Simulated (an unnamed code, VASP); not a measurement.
# Cross-check of Ga2S3 between VASP and the unnamed code, part 2 of 2

Wanted: the spread between two codes on one cell, functional and k mesh. The cell is taken from a series of runs on this material, whose earlier steps may have relaxed, scaled, displaced or heated it; both programs get it as it stands.

VASP 6.6.1 and the unnamed code.

So far: The structure; the unnamed code: G0W0 gap, LDA.

### Step 3. VASP: G0W0 gap, LDA

Level of this step: G0W0 on LDA; plane waves and PAW (Ga_d_GW, S_GW) (VASP).

The same cell, functional (in two slightly different forms) and mesh now go to VASP, with its own data sets.

Lines of VASP's logs that name or quote its potential files are left out.

The run reads the wave functions of an earlier VASP run, which isn't shown here.

File INCAR:

```
SYSTEM = Ga2S3
PREC = Accurate
ENCUT = 430
ISMEAR = 0
SIGMA = 0.01
LREAL = .FALSE.
GGA = CA
NBANDS = 448
ALGO = EVGW0
NELMGW = 1
ENCUTGW = 140
NOMEGA = 64
PRECFOCK = Fast
NBANDSGW = 32
LWAVE = .FALSE.
LCHARG = .FALSE.
```

File POSCAR:

```
Ga2S3
1.0
   -1.8638828264      5.6541785692      2.7131482469
    1.8638828264     -5.6541785692      2.7131482469
    1.8638828264      5.6541785692     -2.7131482469
Ga S
2 3
Direct
    0.1666464377      0.0065481459      0.1600982918
    0.8464498541      0.0065481459      0.8399017082
    0.9197251147      0.2490661692      0.6706589455
    0.5784072237      0.2490661692      0.3293410545
    0.2387703798      0.2387703798      0.0000000000
```

File KPOINTS:

```
Automatic mesh
0
Gamma
6 6 6
0 0 0
```

PAW data sets: Ga_d_GW and S_GW (LDA family, release 64).

Started as:

```bash
$ mpirun -np 16 vasp_std
```

Numbers of over 12 decimals in the logs are rounded to 6 here.

Output:

```text
[banner, memory and clock lines left out]
running   16 mpi-ranks, on    1 nodes
 distrk:  each k-point on   16 cores,    1 groups
 distr:  one band on    1 cores,   16 groups

 POSCAR found type information on POSCAR GaS
 POSCAR found :  2 types and       5 ions
|                                                                             |
|           W    W    AA    RRRRR   N    N  II  N    N   GGGG   !!!           |
|           W    W   A  A   R    R  NN   N  II  NN   N  G    G  !!!           |
|           W    W  A    A  R    R  N N  N  II  N N  N  G       !!!           |
|           W WW W  AAAAAA  RRRRR   N  N N  II  N  N N  G  GGG   !            |
|           WW  WW  A    A  R   R   N   NN  II  N   NN  G    G                |
|           W    W  A    A  R    R  N    N  II  N    N   GGGG   !!!           |
|                                                                             |
|     For optimal performance we recommend to set                             |
|       NCORE = 2 up to number-of-cores-per-socket                            |
|     NCORE specifies how many cores store one orbital (NPAR=cpu/NCORE).      |
|     This setting can greatly improve the performance of VASP for DFT.       |
|     The default, NCORE=1 might be grossly inefficient on modern             |
|     multi-core architectures or massively parallel machines. Do your        |
|     Unfortunately you need to use the default for GW and RPA                |
|     calculations (for HF NCORE is supported but not extensively tested      |
|     yet).                                                                   |
|                                                                             |

|                                                                             |
|           W    W    AA    RRRRR   N    N  II  N    N   GGGG   !!!           |
|           W    W   A  A   R    R  NN   N  II  NN   N  G    G  !!!           |
|           W    W  A    A  R    R  N N  N  II  N N  N  G       !!!           |
|           W WW W  AAAAAA  RRRRR   N  N N  II  N  N N  G  GGG   !            |
|           WW  WW  A    A  R   R   N   NN  II  N   NN  G    G                |
|           W    W  A    A  R    R  N    N  II  N    N   GGGG   !!!           |
|                                                                             |
|     The default for ENCUTGWSOFT is different in this version of VASP.       |
|     please manually set ENCUTGWSOFT =140 in the INCAR file.                 |
|                                                                             |

 LDA part: xc-table for (Slater(with rela. corr.)+CA(PZ))
 , standard interpolation
 found WAVECAR, reading the header
 POSCAR, INCAR and KPOINTS ok, starting setup
 FFT: planning ... GRIDC
 FFT: planning ... GRID_SOFT
 FFT: planning ... GRID
 reading WAVECAR
 the WAVECAR file was read successfully
 initial charge from wavefunction

 The Fermi energy was updated, please check that it is located mid-gap
 values below the HOMO (VB) or above the LUMO (CB) will cause erroneous energies
 E-fermi :   3.5170

 calculate exact exchange contribution
 the WAVEDER file was read successfully
energies w=
    0.000    0.000    0.449    0.000    0.897    0.000    1.343    0.000
    1.786    0.000    2.225    0.000    2.660    0.000    3.090    0.000
    3.514    0.000    3.933    0.000    4.346    0.000    4.753    0.000
    5.155    0.000    5.551    0.000    5.942    0.000    6.329    0.000
    6.711    0.000    7.090    0.000    7.467    0.000    7.841    0.000
    8.214    0.000    8.586    0.000    8.958    0.000    9.332    0.000
    9.708    0.000   10.086    0.000   10.469    0.000   10.856    0.000
   11.250    0.000   11.652    0.000   12.062    0.000   12.484    0.000
   12.917    0.000   13.364    0.000   13.828    0.000   14.309    0.000
   14.812    0.000   15.339    0.000   15.893    0.000   16.478    0.000
   17.099    0.000   17.760    0.000   18.469    0.000   19.231    0.000
   20.056    0.000   20.954    0.000   21.938    0.000   23.021    0.000
   24.224    0.000   25.569    0.000   27.087    0.000   28.815    0.000
   30.802    0.000   33.114    0.000   35.840    0.000   39.104    0.000
   43.083    0.000   48.040    0.000   54.384    0.000   62.782    0.000
   74.409    0.000   91.545    0.000  119.258    0.000  171.567    0.000
 responsefunction array rank=     448
 LDA part: xc-table for (Slater(with rela. corr.)+CA(PZ))
 , standard interpolation

[...]
performed      13544000 updates of chi_q(r,r)
 total number of BLAS operations      20338.93 Gflops
NQ=   3    0.3333    0.0000   -0.0000,
|.........|.........|.........|.........|.........|.........|.........|.........
 performed      21721000 updates of chi_q(r,r)
 total number of BLAS operations      32661.14 Gflops
NQ=   4    0.5000   -0.0000    0.0000,
|.........|.........|.........|.........|.........|.........|.........|.........
 performed      28292000 updates of chi_q(r,r)
 total number of BLAS operations      42563.90 Gflops
NQ=   5    0.0000    0.1667    0.0000,
|.........|.........|.........|.........|.........|.........|.........|.........
 performed      35953000 updates of chi_q(r,r)
[...]
|.........|.........|.........|.........|.........|.........|.........|.........
 performed     158623000 updates of chi_q(r,r)
 total number of BLAS operations     236133.20 Gflops
NQ=  19    0.3333    0.5000    0.0000,
|.........|.........|.........|.........|.........|.........|.........|.........
 performed     168864000 updates of chi_q(r,r)
 total number of BLAS operations     250932.69 Gflops
NQ=  20    0.5000    0.5000    0.0000,
|.........|.........|.........|.........|.........|.........|.........|.........
 performed     175177000 updates of chi_q(r,r)
 total number of BLAS operations     260534.50 Gflops
NQ=  21    0.1667    0.1667    0.1667,
|.........|.........|.........|.........|.........|.........|.........|.........
 performed     185418000 updates of chi_q(r,r)
 total number of BLAS operations     275684.25 Gflops
NQ=  22    0.3333    0.1667    0.1667,
|.........|.........|.........|.........|.........|.........|.........|.........
 performed     194054000 updates of chi_q(r,r)
 total number of BLAS operations     288458.96 Gflops
NQ=  23   -0.1667    0.1667    0.1667,
|.........|.........|.........|.........|.........|.........|.........|.........
 performed     200568000 updates of chi_q(r,r)
 total number of BLAS operations     297961.21 Gflops
NQ=  24    0.1667    0.3333    0.1667,
|.........|.........|.........|.........|.........|.........|.........|.........
 performed     208802000 updates of chi_q(r,r)
 total number of BLAS operations     310369.82 Gflops
NQ=  25    0.3333    0.3333    0.1667,
|.........|.........|.........|.........|.........|.........|.........|.........
 performed     216549000 updates of chi_q(r,r)
 total number of BLAS operations     321829.77 Gflops
NQ=  26   -0.3333    0.3333    0.1667,
|.........|.........|.........|.........|.........|.........|.........|.........
 performed     224841000 updates of chi_q(r,r)
 total number of BLAS operations     333755.62 Gflops
NQ=  27   -0.1667    0.3333    0.1667,
|.........|.........|.........|.........|.........|.........|.........|.........
 performed     232502000 updates of chi_q(r,r)
 total number of BLAS operations     344464.63 Gflops
NQ=  28    0.5000    0.5000    0.1667,
|.........|.........|.........|.........|.........|.........|.........|.........
 performed     240794000 updates of chi_q(r,r)
 total number of BLAS operations     356446.80 Gflops
NQ=  29   -0.3333    0.5000    0.1667,
|.........|.........|.........|.........|.........|.........|.........|.........
 performed     251035000 updates of chi_q(r,r)
 total number of BLAS operations     371385.90 Gflops
NQ=  30   -0.1667    0.5000    0.1667,
|.........|.........|.........|.........|.........|.........|.........|.........
 performed     258696000 updates of chi_q(r,r)
 total number of BLAS operations     382824.27 Gflops
NQ=  31    0.3333   -0.3333    0.1667,
|.........|.........|.........|.........|.........|.........|.........|.........
 performed     266988000 updates of chi_q(r,r)
 total number of BLAS operations     395204.40 Gflops
NQ=  32    0.5000   -0.3333    0.1667,
|.........|.........|.........|.........|.........|.........|.........|.........
 performed     277229000 updates of chi_q(r,r)
 total number of BLAS operations     410566.28 Gflops
NQ=  33   -0.3333   -0.3333    0.1667,
|.........|.........|.........|.........|.........|.........|.........|.........
 performed     287470000 updates of chi_q(r,r)
 total number of BLAS operations     425645.65 Gflops
NQ=  34   -0.1667   -0.3333    0.1667,
|.........|.........|.........|.........|.........|.........|.........|.........
 performed     295131000 updates of chi_q(r,r)
 total number of BLAS operations     436820.78 Gflops
NQ=  35    0.1667   -0.1667    0.1667,
|.........|.........|.........|.........|.........|.........|.........|.........
 performed     301760000 updates of chi_q(r,r)
 total number of BLAS operations     446399.95 Gflops
NQ=  36    0.3333   -0.1667    0.1667,
|.........|.........|.........|.........|.........|.........|.........|.........
 performed     309937000 updates of chi_q(r,r)
 total number of BLAS operations     458893.10 Gflops
NQ=  37    0.5000   -0.1667    0.1667,
|.........|.........|.........|.........|.........|.........|.........|.........
 performed     318114000 updates of chi_q(r,r)
 total number of BLAS operations     471329.14 Gflops
NQ=  38   -0.3333   -0.1667    0.1667,
|.........|.........|.........|.........|.........|.........|.........|.........
 performed     326291000 updates of chi_q(r,r)
 total number of BLAS operations     483594.63 Gflops
NQ=  39   -0.1667   -0.1667    0.1667,
|.........|.........|.........|.........|.........|.........|.........|.........
 performed     332490000 updates of chi_q(r,r)
 total number of BLAS operations     492892.74 Gflops
NQ=  40   -0.3333    0.3333    0.3333,
|.........|.........|.........|.........|.........|.........|.........|.........
 performed     339004000 updates of chi_q(r,r)
 total number of BLAS operations     502173.76 Gflops
NQ=  41    0.5000    0.5000    0.3333,
|.........|.........|.........|.........|.........|.........|.........|.........
 performed     347296000 updates of chi_q(r,r)
 total number of BLAS operations     514268.97 Gflops
NQ=  42   -0.3333    0.5000    0.3333,
|.........|.........|.........|.........|.........|.........|.........|.........
 performed     354957000 updates of chi_q(r,r)
 total number of BLAS operations     525601.67 Gflops
NQ=  43    0.3333   -0.3333    0.3333,
|.........|.........|.........|.........|.........|.........|.........|.........
 performed     361586000 updates of chi_q(r,r)
 total number of BLAS operations     535822.34 Gflops
NQ=  44    0.5000   -0.3333    0.3333,
|.........|.........|.........|.........|.........|.........|.........|.........
 performed     369763000 updates of chi_q(r,r)
 total number of BLAS operations     548201.40 Gflops
NQ=  45   -0.3333   -0.3333    0.3333,
|.........|.........|.........|.........|.........|.........|.........|.........
 performed     375962000 updates of chi_q(r,r)
 total number of BLAS operations     557159.10 Gflops
NQ=  46    0.5000    0.5000    0.5000,
|.........|.........|.........|.........|.........|.........|.........|.........
 performed     381329000 updates of chi_q(r,r)
 total number of BLAS operations     565777.52 Gflops
 resolving degeneracies of screened two electron integrals

 calculate QP shifts <psi_nk| G(iteration)W_0 |psi_nk>: iteration 1
 entering main loop
```

Parts of OUTCAR (step 3):

```text
ion  position               nearest neighbor table
   1  0.167  0.007  0.160-   5 2.21   4 2.32   3 2.33   3 2.33
   2  0.846  0.007  0.840-   5 2.21   3 2.32   4 2.33   4 2.33
   3  0.920  0.249  0.671-   2 2.32   1 2.33   1 2.33
   4  0.578  0.249  0.329-   1 2.32   2 2.33   2 2.33
   5  0.239  0.239  0.000-   2 2.21   1 2.21

  LATTYP: Found a body centered orthorhombic cell.
 ALAT       =     3.7277656528
 B/A-ratio  =     1.4556431383
 C/A-ratio  =     3.0335482945

 Subroutine GETGRP returns: Found  4 space group operations
 (whereof  4 operations were pure point group operations)

The static configuration has the point symmetry C_2v.

 Found     46 irreducible k-points:

   k-points           NKPTS =     46   k-points in BZ     NKDIM =    216   number of bands    NBANDS=    448

   dimension x,y,z NGX =    48 NGY =   48 NGZ =   48
   dimension x,y,z NGXF=    96 NGYF=   96 NGZF=   96

   ENCUT  =  430.0 eV  31.60 Ry    5.62 a.u.  11.06 11.06 11.06*2*pi/ulx,y,z

   NELECT =      44.0000    total number of electrons

  energy-cutoff  :      430.00
  volume of cell :      114.37
      direct lattice vectors                 reciprocal lattice vectors
    -1.863882826  5.654178569  2.713148247     0.000000000  0.088430175  0.184287755
     1.863882826 -5.654178569  2.713148247     0.268257206  0.000000000  0.184287755
     1.863882826  5.654178569 -2.713148247     0.268257206  0.088430175  0.000000000

 k-points in reciprocal lattice and weights: Automatic mesh
   0.00000000  0.00000000  0.00000000       0.005
   0.16666667 -0.00000000  0.00000000       0.019
   0.33333333  0.00000000 -0.00000000       0.019
   0.50000000 -0.00000000  0.00000000       0.009
   0.00000000  0.16666667  0.00000000       0.019
   0.16666667  0.16666667  0.00000000       0.037
   0.33333333  0.16666667  0.00000000       0.037
   0.50000000  0.16666667  0.00000000       0.037
  -0.33333333  0.16666667  0.00000000       0.037
[...]
-0.33333333 -0.33333333  0.33333333       0.009
   0.50000000  0.50000000  0.50000000       0.005

 E-fermi :   3.5170

 QP shifts <psi_nk| G(iteration)W_0 |psi_nk>: iteration 1
 for sc-GW calculations column KS-energies equals QP-energies in previous step
 and V_xc(KS)=  KS-energies - (<T + V_ion + V_H > + <T+V_H+V_ion>^1  + <V_x>^1)
 k-point   1 :       0.0000    0.0000    0.0000
  band No.  KS-energies  QP-energies   sigma(KS)   V_xc(KS)     V^pw_x(r,r')   Z            occupation Imag(sigma)
    ...
     19       0.6996       0.0277     -14.3422     -13.4400     -16.1815       0.7447       2.0000       0.0578
     20       1.8044       1.1186     -14.6255     -13.7086     -16.3417       0.7480       2.0000       0.0517
     21       1.8953       1.2231     -14.5554     -13.6555     -16.1820       0.7469       2.0000       0.0509
     22       2.7719       2.0332     -14.2362     -13.2328     -16.1459       0.7362       2.0000       0.0576
     23       4.1255       4.8074     -10.8820     -11.7565      -7.4153       0.7798       0.0000      -0.0340
     24       5.1865       5.8769     -10.0739     -10.9585      -6.1176       0.7805       0.0000      -0.0487
     25       6.9307       7.5968      -9.6807     -10.5389      -5.4881       0.7761       0.0000      -0.0573
     26       7.8867       8.6338     -10.4469     -11.4287      -5.9734       0.7610       0.0000      -0.0684
    ...

 k-point   2 :       0.1667   -0.0000    0.0000
  band No.  KS-energies  QP-energies   sigma(KS)   V_xc(KS)     V^pw_x(r,r')   Z            occupation Imag(sigma)
    ...
     19       0.6504      -0.0186     -14.3414     -13.4438     -16.1658       0.7453       2.0000       0.0569
     20       1.2388       0.5711     -13.9275     -13.0280     -15.6840       0.7422       2.0000       0.0549
     21       1.7126       1.0325     -14.4657     -13.5542     -16.1758       0.7461       2.0000       0.0521
     22       2.7408       1.9982     -14.1762     -13.1647     -16.1147       0.7342       2.0000       0.0582
     23       4.6068       5.2853     -11.4399     -12.3195      -7.9295       0.7714       0.0000      -0.0346
     24       5.1944       5.8966     -10.2333     -11.1358      -6.2839       0.7781       0.0000      -0.0479
     25       6.8543       7.5317      -9.8751     -10.7491      -5.6906       0.7750       0.0000      -0.0565
     26       7.8337       8.5586     -10.4522     -11.4079      -5.9873       0.7586       0.0000      -0.0731
    ...

 k-point   3 :       0.3333    0.0000   -0.0000
  band No.  KS-energies  QP-energies   sigma(KS)   V_xc(KS)     V^pw_x(r,r')   Z            occupation Imag(sigma)
    ...
     19       0.4880      -0.1798     -14.2881     -13.3924     -16.1138       0.7455       2.0000       0.0564
     20       0.8316       0.1236     -13.8239     -12.8615     -15.8461       0.7357       2.0000       0.0617
     21       1.4095       0.7281     -14.1037     -13.1856     -15.8968       0.7423       2.0000       0.0545
     22       2.7118       1.9624     -14.1270     -13.1023     -16.1102       0.7313       2.0000       0.0591
     23       4.9257       5.6624     -11.1569     -12.1105      -7.4182       0.7725       0.0000      -0.0400
     24       5.1943       5.9289     -10.9902     -11.9428      -7.1321       0.7711       0.0000      -0.0438
     25       6.6595       7.3339     -10.0661     -10.9378      -5.9136       0.7737       0.0000      -0.0553
     26       7.5111       8.1653      -9.9850     -10.8365      -5.7186       0.7684       0.0000      -0.0653
    ...

 k-point   4 :       0.5000   -0.0000    0.0000
  band No.  KS-energies  QP-energies   sigma(KS)   V_xc(KS)     V^pw_x(r,r')   Z            occupation Imag(sigma)
    ...
     19       0.2984      -0.3713     -14.2159     -13.3172     -16.0618       0.7451       2.0000       0.0563
     20       0.9085       0.1934     -13.6648     -12.6897     -15.7311       0.7333       2.0000       0.0625
     21       1.4431       0.7554     -14.1808     -13.2519     -16.0040       0.7404       2.0000       0.0555
     22       2.7130       1.9598     -14.1355     -13.1059     -16.1339       0.7315       2.0000       0.0593
     23       4.6950       5.4436     -10.7208     -11.6830      -7.0001       0.7780       0.0000      -0.0402
     24       5.2796       6.0345     -11.2874     -12.2708      -7.4260       0.7677       0.0000      -0.0432
     25       6.5932       7.2710     -10.1443     -11.0211      -5.9844       0.7729       0.0000      -0.0553
     26       7.4763       8.1113      -9.7655     -10.5885      -5.5099       0.7716       0.0000      -0.0649
    ...

[... 4 further parts left out ...]
```

### Step 4. Differences

Known differences besides the potentials themselves: the two LDA forms differ slightly; fixed occupations in the unnamed code, narrow Gaussian smearing in VASP; the cutoff is 420 eV in the unnamed code and 430 eV in VASP; VASP's log shows a relativistic correction to its local exchange, the unnamed code's none; the unnamed code integrates over frequency by contour deformation, VASP on a grid of NOMEGA points; the unnamed code's G0W0 levels solve the quasiparticle equation, VASP's are linearised. Total energies have different zeros and are not compared.

Compared:

| quantity | unnamed code | VASP | difference |
| --- | --- | --- | --- |
| G0W0 gap on the mesh (eV) | 2.60 | 2.65 | -0.05 |
| Kohn-Sham gap under it (eV) | 1.20 | 1.22 | -0.02 |

### Step 5. What came out

| Property | Result |
| --- | --- |
| difference in G0W0 gap on the mesh (G0W0 gap, LDA) | -0.046 eV |

The difference in G0W0 gap on the mesh is -0.046 eV (G0W0 gap, LDA). How closely two codes agree says nothing of how well the functional describes the real material.

[Lines on the potential files, build, host, timing and source positions are cut from VASP's logs without a mark.]

[Logs are printed without paths, hosts, clocks, repeated set-up lines and the standing remarks that a program may print on its own settings, such as how far it seeks lower states.]

[Hosts, paths, dates, database ids (printed as entryN), source tags and the programs' standing remarks are cut or masked in the printed files.]

[VASP runs that did not converge can be left out without a line of their own.]
